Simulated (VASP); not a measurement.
# NbTc (Cmmm) in VASP: a series of runs

The runs below take NbTc through single point, with PBEsol.

Everything below comes from runs of VASP 6.6.1. Logs are shortened: lines on timing, memory, paths and dates and some standing lists are left out, and cuts for length are marked.

**1. The crystal as given**

The structure is orthorhombic, space group Cmmm (No. 65). Conventional cell: a = 3.165 Å, b = 4.566 Å, c = 4.385 Å, α = 90.00°, β = 90.00°, γ = 90.00°. Nb (site symmetry mmm) has 4 Tc at 2.70 Å and 4 Nb at 2.78 Å as nearest neighbours. Around Tc (site symmetry mmm) lie 4 Nb at 2.70 Å and 4 Tc at 2.78 Å.

The cell comes from a database or a generator and needn't be the stable form of this composition.

**2. Single point, PBEsol**

File INCAR:

```
ALGO = Normal
EDIFF = 1E-6
ENCUT = 520
GGA = PS
ISIF = 2
ISMEAR = -1
LASPH = True
LCHARG = False
LREAL = False
LWAVE = False
NBANDS = 20
NELM = 100
PREC = Accurate
SIGMA = 0.15
```

File KPOINTS:

```
k-points
0
Gamma
  9 9 5
```

File POSCAR:

```
NbTc
1.0
    1.5826391677     -2.2829650923      0.0000000000
    1.5826391677      2.2829650923      0.0000000000
    0.0000000000      0.0000000000      4.3848447717
Nb Tc
1 1
Direct
    0.0000000000      0.0000000000      0.0000000000
    0.5000000000      0.5000000000      0.5000000000
```

Potentials or basis: VASP PAW PBE potentials, release 64 (Nb_sv, Tc_pv).

Started as:

```console
$ cat potpaw_PBE.64/Nb_sv/POTCAR potpaw_PBE.64/Tc_pv/POTCAR > POTCAR
$ mpirun -np 1 vasp_std > vasp.out
```

OUTCAR:

```text
EDIFF = 1E-6
   ENCUT = 520
   GGA = PS
   ISIF = 2
   ISMEAR = -1
   LASPH = True
   LREAL = False
   NELM = 100
   PREC = Accurate

 ion  position               nearest neighbor table
   1  0.000  0.000  0.000-   2 2.70   2 2.70   2 2.70   2 2.70   2 3.17   2 3.17   2 3.17   2 3.17

   2  0.500  0.500  0.500-   1 2.70   1 2.70   1 2.70   1 2.70   1 3.17   1 3.17   1 3.17   1 3.17

  LATTYP: Found a base centered orthorhombic cell.
 ALAT       =     3.1652783354
 B/A-ratio  =     1.4425051135
 C/A-ratio  =     1.3852951643

  Lattice vectors:

 A1 = (   1.5826391677,  -2.2829650923,   0.0000000000)
 A2 = (   1.5826391677,   2.2829650923,   0.0000000000)
 A3 = (   0.0000000000,   0.0000000000,   4.3848447717)

Analysis of symmetry for initial positions (statically):
=====================================================================
 Subroutine PRICEL returns:
 Original cell was already a primitive cell.

 Routine SETGRP: Setting up the symmetry group for a
 base centered orthorhombic supercell.

 Subroutine GETGRP returns: Found  8 space group operations
 (whereof  8 operations were pure point group operations)
 out of a pool of  8 trial point group operations.

The static configuration has the point symmetry D_2h.

Analysis of symmetry for dynamics (positions and initial velocities):
=====================================================================
 Subroutine PRICEL returns:
 Original cell was already a primitive cell.

 Routine SETGRP: Setting up the symmetry group for a
 base centered orthorhombic supercell.

 Subroutine GETGRP returns: Found  8 space group operations
 (whereof  8 operations were pure point group operations)
 out of a pool of  8 trial point group operations.

The dynamic configuration has the point symmetry D_2h.

 Subroutine INISYM returns: Found  8 space group operations
 (whereof  8 operations are pure point group operations),
 and found     1 'primitive' translations

----------------------------------------------------------------------------------------

                                     Primitive cell

  volume of cell :      31.6859

[... 73 lines left out ...]
   dimension x,y,z NGX =    24 NGY =   24 NGZ =   36
   dimension x,y,z NGXF=    48 NGYF=   48 NGZF=   72
   ions per type =               1   1
   NGX,Y,Z   is equivalent  to a cutoff of  14.36, 14.36, 13.65 a.u.
   NGXF,Y,Z  is equivalent  to a cutoff of  28.73, 28.73, 27.30 a.u.
 SYSTEM =  unknown system
   PREC   = accura    normal or accurate (medium, high low for compatibility)
   ISTART =      0    job   : 0-new  1-cont  2-samecut
   ICHARG =      2    charge: 1-file 2-atom 10-const
   ISPIN  =      1    spin polarized calculation?
   LNONCOLLINEAR =      F non collinear calculations
   LSORBIT =      F    spin-orbit coupling
   LASPH  =      T    aspherical Exc in radial PAW
   ENCUT  =  520.0 eV  38.22 Ry    6.18 a.u.   5.17  5.17  8.15*2*pi/ulx,y,z
   NELM   =    100;   NELMIN=  2; NELMDL= -5     # of ELM steps
   EDIFF  = 0.1E-05   stopping-criterion for ELM
   LREAL  =      F    real-space projection
[... 7 lines left out ...]
   TEBEG  =    0.0;   TEEND  =   0.0 temperature during run
   PSTRESS=    0.0 pullay stress
   NELECT =      26.0000    total number of electrons
   NUPDOWN=      -1.0000    fix difference up-down
   EMIN   =  10.00;   EMAX   =-10.00  energy-range for DOS
   EFERMI =   0.00;   METHOD = LEGACY
   ISMEAR =    -1;   SIGMA  =   0.15  broadening in eV -4-tet -1-fermi 0-gaus
   EFERMI_NEDOS =   21; number of points for ismear=-14 and -15
   IALGO  =     38    algorithm
   IMIX   =      4    mixing-type and parameters
     AMIX     =   0.40;   BMIX     =  1.00
     AMIX_MAG =   1.60;   BMIX_MAG =  1.00
  volume/ion in A,a.u.               =      15.84       106.91
  Fermi-wavevector in a.u.,A,eV,Ry     =   1.532654  2.896296 31.960474  2.349029
  Thomas-Fermi vector in A             =   2.639830
   LORBIT       =      0    0 simple, 1 ext, 2 COOP (PROOUT), +10 PAW based schemes
   GGA     = PS    functional components
   LHFCALC =     F    Hartree Fock is set to
   AEXX    =    0.0000 exact exchange contribution
   IVDW    =     0    specifies the selected vdW correction
   LEPSILON=     F    determine dielectric tensor
   LRPA    =     F    only Hartree local field effects (RPA)
 non-spin polarized calculation
  energy-cutoff  :      520.00
  volume of cell :       31.69
 maximum number of plane-waves:       869
 NGX is ok and might be reduce to    24
   NGX = 11   NGY = 11   NGZ = 17

 number of electron      26.0000001 magnetization

 Free energy of the ion-electron system (eV)
  ---------------------------------------------------
  ext. energy  EPLUGINS =         0.00000000
  ---------------------------------------------------
  free energy    TOTEN  =       -22.55926078 eV

  energy without entropy =      -22.45557274  energy(sigma->0) =      -22.50741676

 E-fermi :  12.3806     XC(G=0): -13.3390

 val. band max:       12.3779263793   @ k =  -0.4444   0.1111   0.4000
 cond. band min:      12.3873364292   @ k =   0.1111   0.1111   0.0000
 fundamental gap:      0.0094100499
 Fermi energy:        12.3806151109

 k-point     1 :       0.0000    0.0000    0.0000
  band No.  band energies     occupation
      1     -42.3373      2.00000
      2     -26.6635      2.00000
      3     -26.3849      2.00000
      4     -26.2166      2.00000
      5     -18.4343      2.00000
      6     -17.8276      2.00000
[... 541 lines left out ...]
     19      20.7205      0.00000
     20      22.5365      0.00000

 [... further k-points ...]

------------------------ aborting loop because EDIFF is reached ----------------------------------------

  FORCE on cell =-STRESS in cart. coord.  units (eV):
  Direction    XX          YY          ZZ          XY          YZ          ZX
  --------------------------------------------------------------------------------------
  -------------------------------------------------------------------------------------
  Total       -0.7040305     -0.4112359     -0.8235048      0.0000000      0.0000000      0.0000000
  in kB      -35.5989082    -20.7939113    -41.6400576      0.0000000      0.0000000      0.0000000
  external PRESSURE =     -32.6776257 kB  Pullay stress =       0.0000000 kB

 VOLUME and BASIS-vectors are now :
 -----------------------------------------------------------------------------
  energy-cutoff  :      520.00
  volume of cell :       31.69
      direct lattice vectors                 reciprocal lattice vectors
     1.582639168 -2.282965092  0.000000000     0.315927983 -0.219013423  0.000000000
     1.582639168  2.282965092  0.000000000     0.315927983  0.219013423  0.000000000
     0.000000000  0.000000000  4.384844772     0.000000000  0.000000000  0.228058244

 POSITION                                       TOTAL-FORCE (eV/Angst)
 -----------------------------------------------------------------------------------
      0.00000      0.00000      0.00000         0.000000      0.000000      0.000000
      1.58264      0.00000      2.19242         0.000000      0.000000      0.000000
 -----------------------------------------------------------------------------------
    total drift:                                0.000000      0.000000     -0.000000

  FREE ENERGIE OF THE ION-ELECTRON SYSTEM (eV)
  ---------------------------------------------------
  free  energy   TOTEN  =       -22.5592607780 eV

  energy  without entropy=      -22.4555727414  energy(sigma->0) =      -22.50741676
```

OSZICAR:

```text
N       E                     dE             d eps       ncg     rms          rms(c)
DAV:   1     0.306631820423E+03    0.30663E+03   -0.15527E+04  3000   0.138E+03
DAV:   2    -0.115832436083E+02   -0.31822E+03   -0.31037E+03  3336   0.473E+02
DAV:   3    -0.234027494604E+02   -0.11820E+02   -0.11446E+02  4224   0.913E+01
DAV:   4    -0.240197223647E+02   -0.61697E+00   -0.61396E+00  4420   0.171E+01
DAV:   5    -0.240397543531E+02   -0.20032E-01   -0.20024E-01  4288   0.267E+00    0.187E+01
DAV:   6    -0.231455917783E+02    0.89416E+00   -0.81895E+00  3464   0.176E+01    0.557E+00
DAV:   7    -0.230054405354E+02    0.14015E+00   -0.10500E+01  4324   0.141E+01    0.651E+00
DAV:   8    -0.225609898965E+02    0.44445E+00   -0.19693E+00  3472   0.735E+00    0.126E+00
DAV:   9    -0.225630360453E+02   -0.20461E-02   -0.10658E-01  3880   0.218E+00    0.679E-01
DAV:  10    -0.225592543002E+02    0.37817E-02   -0.22463E-02  3440   0.876E-01    0.124E-01
DAV:  11    -0.225593240282E+02   -0.69728E-04   -0.46909E-04  4164   0.186E-01    0.695E-02
DAV:  12    -0.225592616491E+02    0.62379E-04   -0.27899E-04  3548   0.903E-02    0.125E-02
DAV:  13    -0.225592607780E+02    0.87102E-06   -0.41194E-06  3688   0.181E-02
   1 F= -.22559261E+02 E0= -.22507417E+02  d E =-.103688E+00
```

stdout:

```text
POSCAR found type information on POSCAR NbTc
 POSCAR found :  2 types and       2 ions
 scaLAPACK will be used
 -----------------------------------------------------------------------------
|                                                                             |
|                                                                             |
|     You enforced a specific xc type in the INCAR file but a different       |
|     I HOPE YOU KNOW WHAT YOU ARE DOING!                                     |
|                                                                             |
 -----------------------------------------------------------------------------

 LDA part: xc-table for (Slater+PW92), standard interpolation
 POSCAR, INCAR and KPOINTS ok, starting setup
 FFT: planning ... GRIDC
 FFT: planning ... GRID_SOFT
 FFT: planning ... GRID
 WAVECAR not read
 entering main loop
```

Wall time 16 s (1 thread of Intel Xeon 6975P-C (Granite Rapids), shared host); peak memory 0.18 GiB.

Results:

- Free energy: -22.5593 eV
- Pressure: -3.3 GPa
- Band gap on the k mesh: none (metal or under the smearing width)

Stress tensor (GPa, compression positive):
```
-3.56  0.00  0.00
 0.00 -2.08  0.00
 0.00  0.00 -4.16
```

Caveat: the PAW data sets were made with another functional, which shifts forces and pressure a little.

**3. Single point, PBEsol**

This run uses another cell than the first one, of 16.17 Å³/atom, 1.020 times its volume.

File INCAR:

```
SYSTEM = NbTc
ALGO = Normal ; EDIFF = 1E-6
ENCUT = 520 ; GGA = PS
ISIF = 2 ; ISMEAR = -1
LASPH = .True. ; LCHARG = .False.
LREAL = .False. ; LWAVE = .False.
NBANDS = 20 ; NELM = 60
PREC = Accurate ; SIGMA = 0.15
```

File KPOINTS:

```
k-points
0
Gamma
  9 9 5
  0 0 0
```

File POSCAR:

```
NbTc
1.0
    1.5933330000     -2.2983910000      0.0000000000
    1.5933330000      2.2983910000      0.0000000000
    0.0000000000      0.0000000000      4.4144730000
Nb Tc
1 1
Direct
    0.0000000000      0.0000000000      0.0000000000
    0.5000000000      0.5000000000      0.5000000000
```

Potentials or basis: VASP PAW PBE potentials, release 64 (Nb_sv, Tc_pv).

Started as:

```console
$ cat potpaw_PBE.64/Nb_sv/POTCAR potpaw_PBE.64/Tc_pv/POTCAR > POTCAR
$ mpirun -np 1 vasp_std > vasp.out
```

Wall time 16 s (1 thread of Intel Xeon 6975P-C (Granite Rapids), shared host); peak memory 0.18 GiB.

Results (log left out):

```
Free energy            : -22.5373 eV
Pressure               : -7.9 GPa
Band gap on the k mesh : none (metal or under the smearing width)
```

Stress tensor (GPa, compression positive):
```
-8.14  0.00  0.00
 0.00 -6.54  0.00
 0.00  0.00 -9.01
```

Levels at points of the mesh, in eV from the Fermi level:
```csv
k point,band 9,band 10,band 11,band 12,band 13,band 14,band 15,band 16,band 17,band 18
"(0.00, 0.00, 0.00)",-5.01,-3.15,-1.58,-1.27,-0.59,0.72,0.93,2.06,2.77,3.38
```

Caveat: the PAW data sets were made with another functional, which shifts forces and pressure a little.

**4. Single point, PBEsol**

This run uses another cell than the first one, of 16.49 Å³/atom, 1.041 times its volume.

File INCAR:

```
PREC     = Accurate       # precision mode
ENCUT    = 520            # plane-wave cutoff, eV
EDIFF    = 1E-6           # SCF threshold, eV
ISMEAR   = -1             # smearing method
SIGMA    = 0.15           # smearing width, eV
LREAL    = F              # projectors in reciprocal space
LASPH    = T              # aspherical terms in the spheres
NELM     = 100            # most SCF steps
ALGO     = Normal         # electronic algorithm
ISIF     = 2              # what is computed and relaxed
LWAVE    = F              # write WAVECAR
LCHARG   = F              # write CHGCAR
GGA      = PS             # functional
NBANDS   = 20             # bands
```

File KPOINTS:

```
regular mesh
0
Gamma
  9 9 5
```

File POSCAR:

```
NbTc
1.0
    1.6038851817     -2.3136125760      0.0000000000
    1.6038851817      2.3136125760      0.0000000000
    0.0000000000      0.0000000000      4.4437087725
Nb Tc
1 1
Direct
    0.0000000000      0.0000000000      0.0000000000
    0.5000000000      0.5000000000      0.5000000000
```

Started as:

```console
$ cat potpaw_PBE.64/Nb_sv/POTCAR potpaw_PBE.64/Tc_pv/POTCAR > POTCAR
$ mpirun -np 1 vasp_std > vasp.out
```

It took 17 s on 1 thread of Intel Xeon 6975P-C (Granite Rapids), shared host; peak memory 0.18 GiB.

Results (log left out):

```
Free energy            : -22.4978 eV
Pressure               : -12.0 GPa
Band gap on the k mesh : none (metal or under the smearing width)
```

Stress tensor (GPa, compression positive):
```
-12.24   0.00   0.00
  0.00 -10.54   0.00
  0.00   0.00 -13.35
```

Levels at points of the mesh, in eV from the Fermi level:
| k point | band 9 | band 10 | band 11 | band 12 | band 13 | band 14 | band 15 | band 16 | band 17 | band 18 |
| --- | --- | --- | --- | --- | --- | --- | --- | --- | --- | --- |
| (0.00, 0.00, 0.00) | -4.89 | -3.05 | -1.53 | -1.23 | -0.56 | 0.70 | 0.91 | 1.99 | 2.72 | 3.31 |

Caveat: the PAW data sets were made with another functional, which shifts forces and pressure a little.

**5. Summary**

| cell | gap on the mesh (eV) | pressure (GPa) |
| --- | --- | --- |
| Cmmm, 15.84 Å³/atom | none | -3.3 |
| Cmmm, 16.17 Å³/atom | none | -7.9 |
| Cmmm, 16.49 Å³/atom | none | -12.0 |

Alike in all rows: task single point; level PBEsol; potentials or basis VASP PAW PBE potentials, release 64 (Nb_sv, Tc_pv); no spin polarisation; k mesh 9 × 9 × 5; cutoff (eV) 520; smearing fermi-dirac 0.15 eV.

Every run on the cell as given and a fine mesh finds a metal.

Caveats: the PAW data sets were made with another functional, which shifts forces and pressure a little.

Total energies depend on the potentials used, so only differences within one code and one set of settings carry meaning.
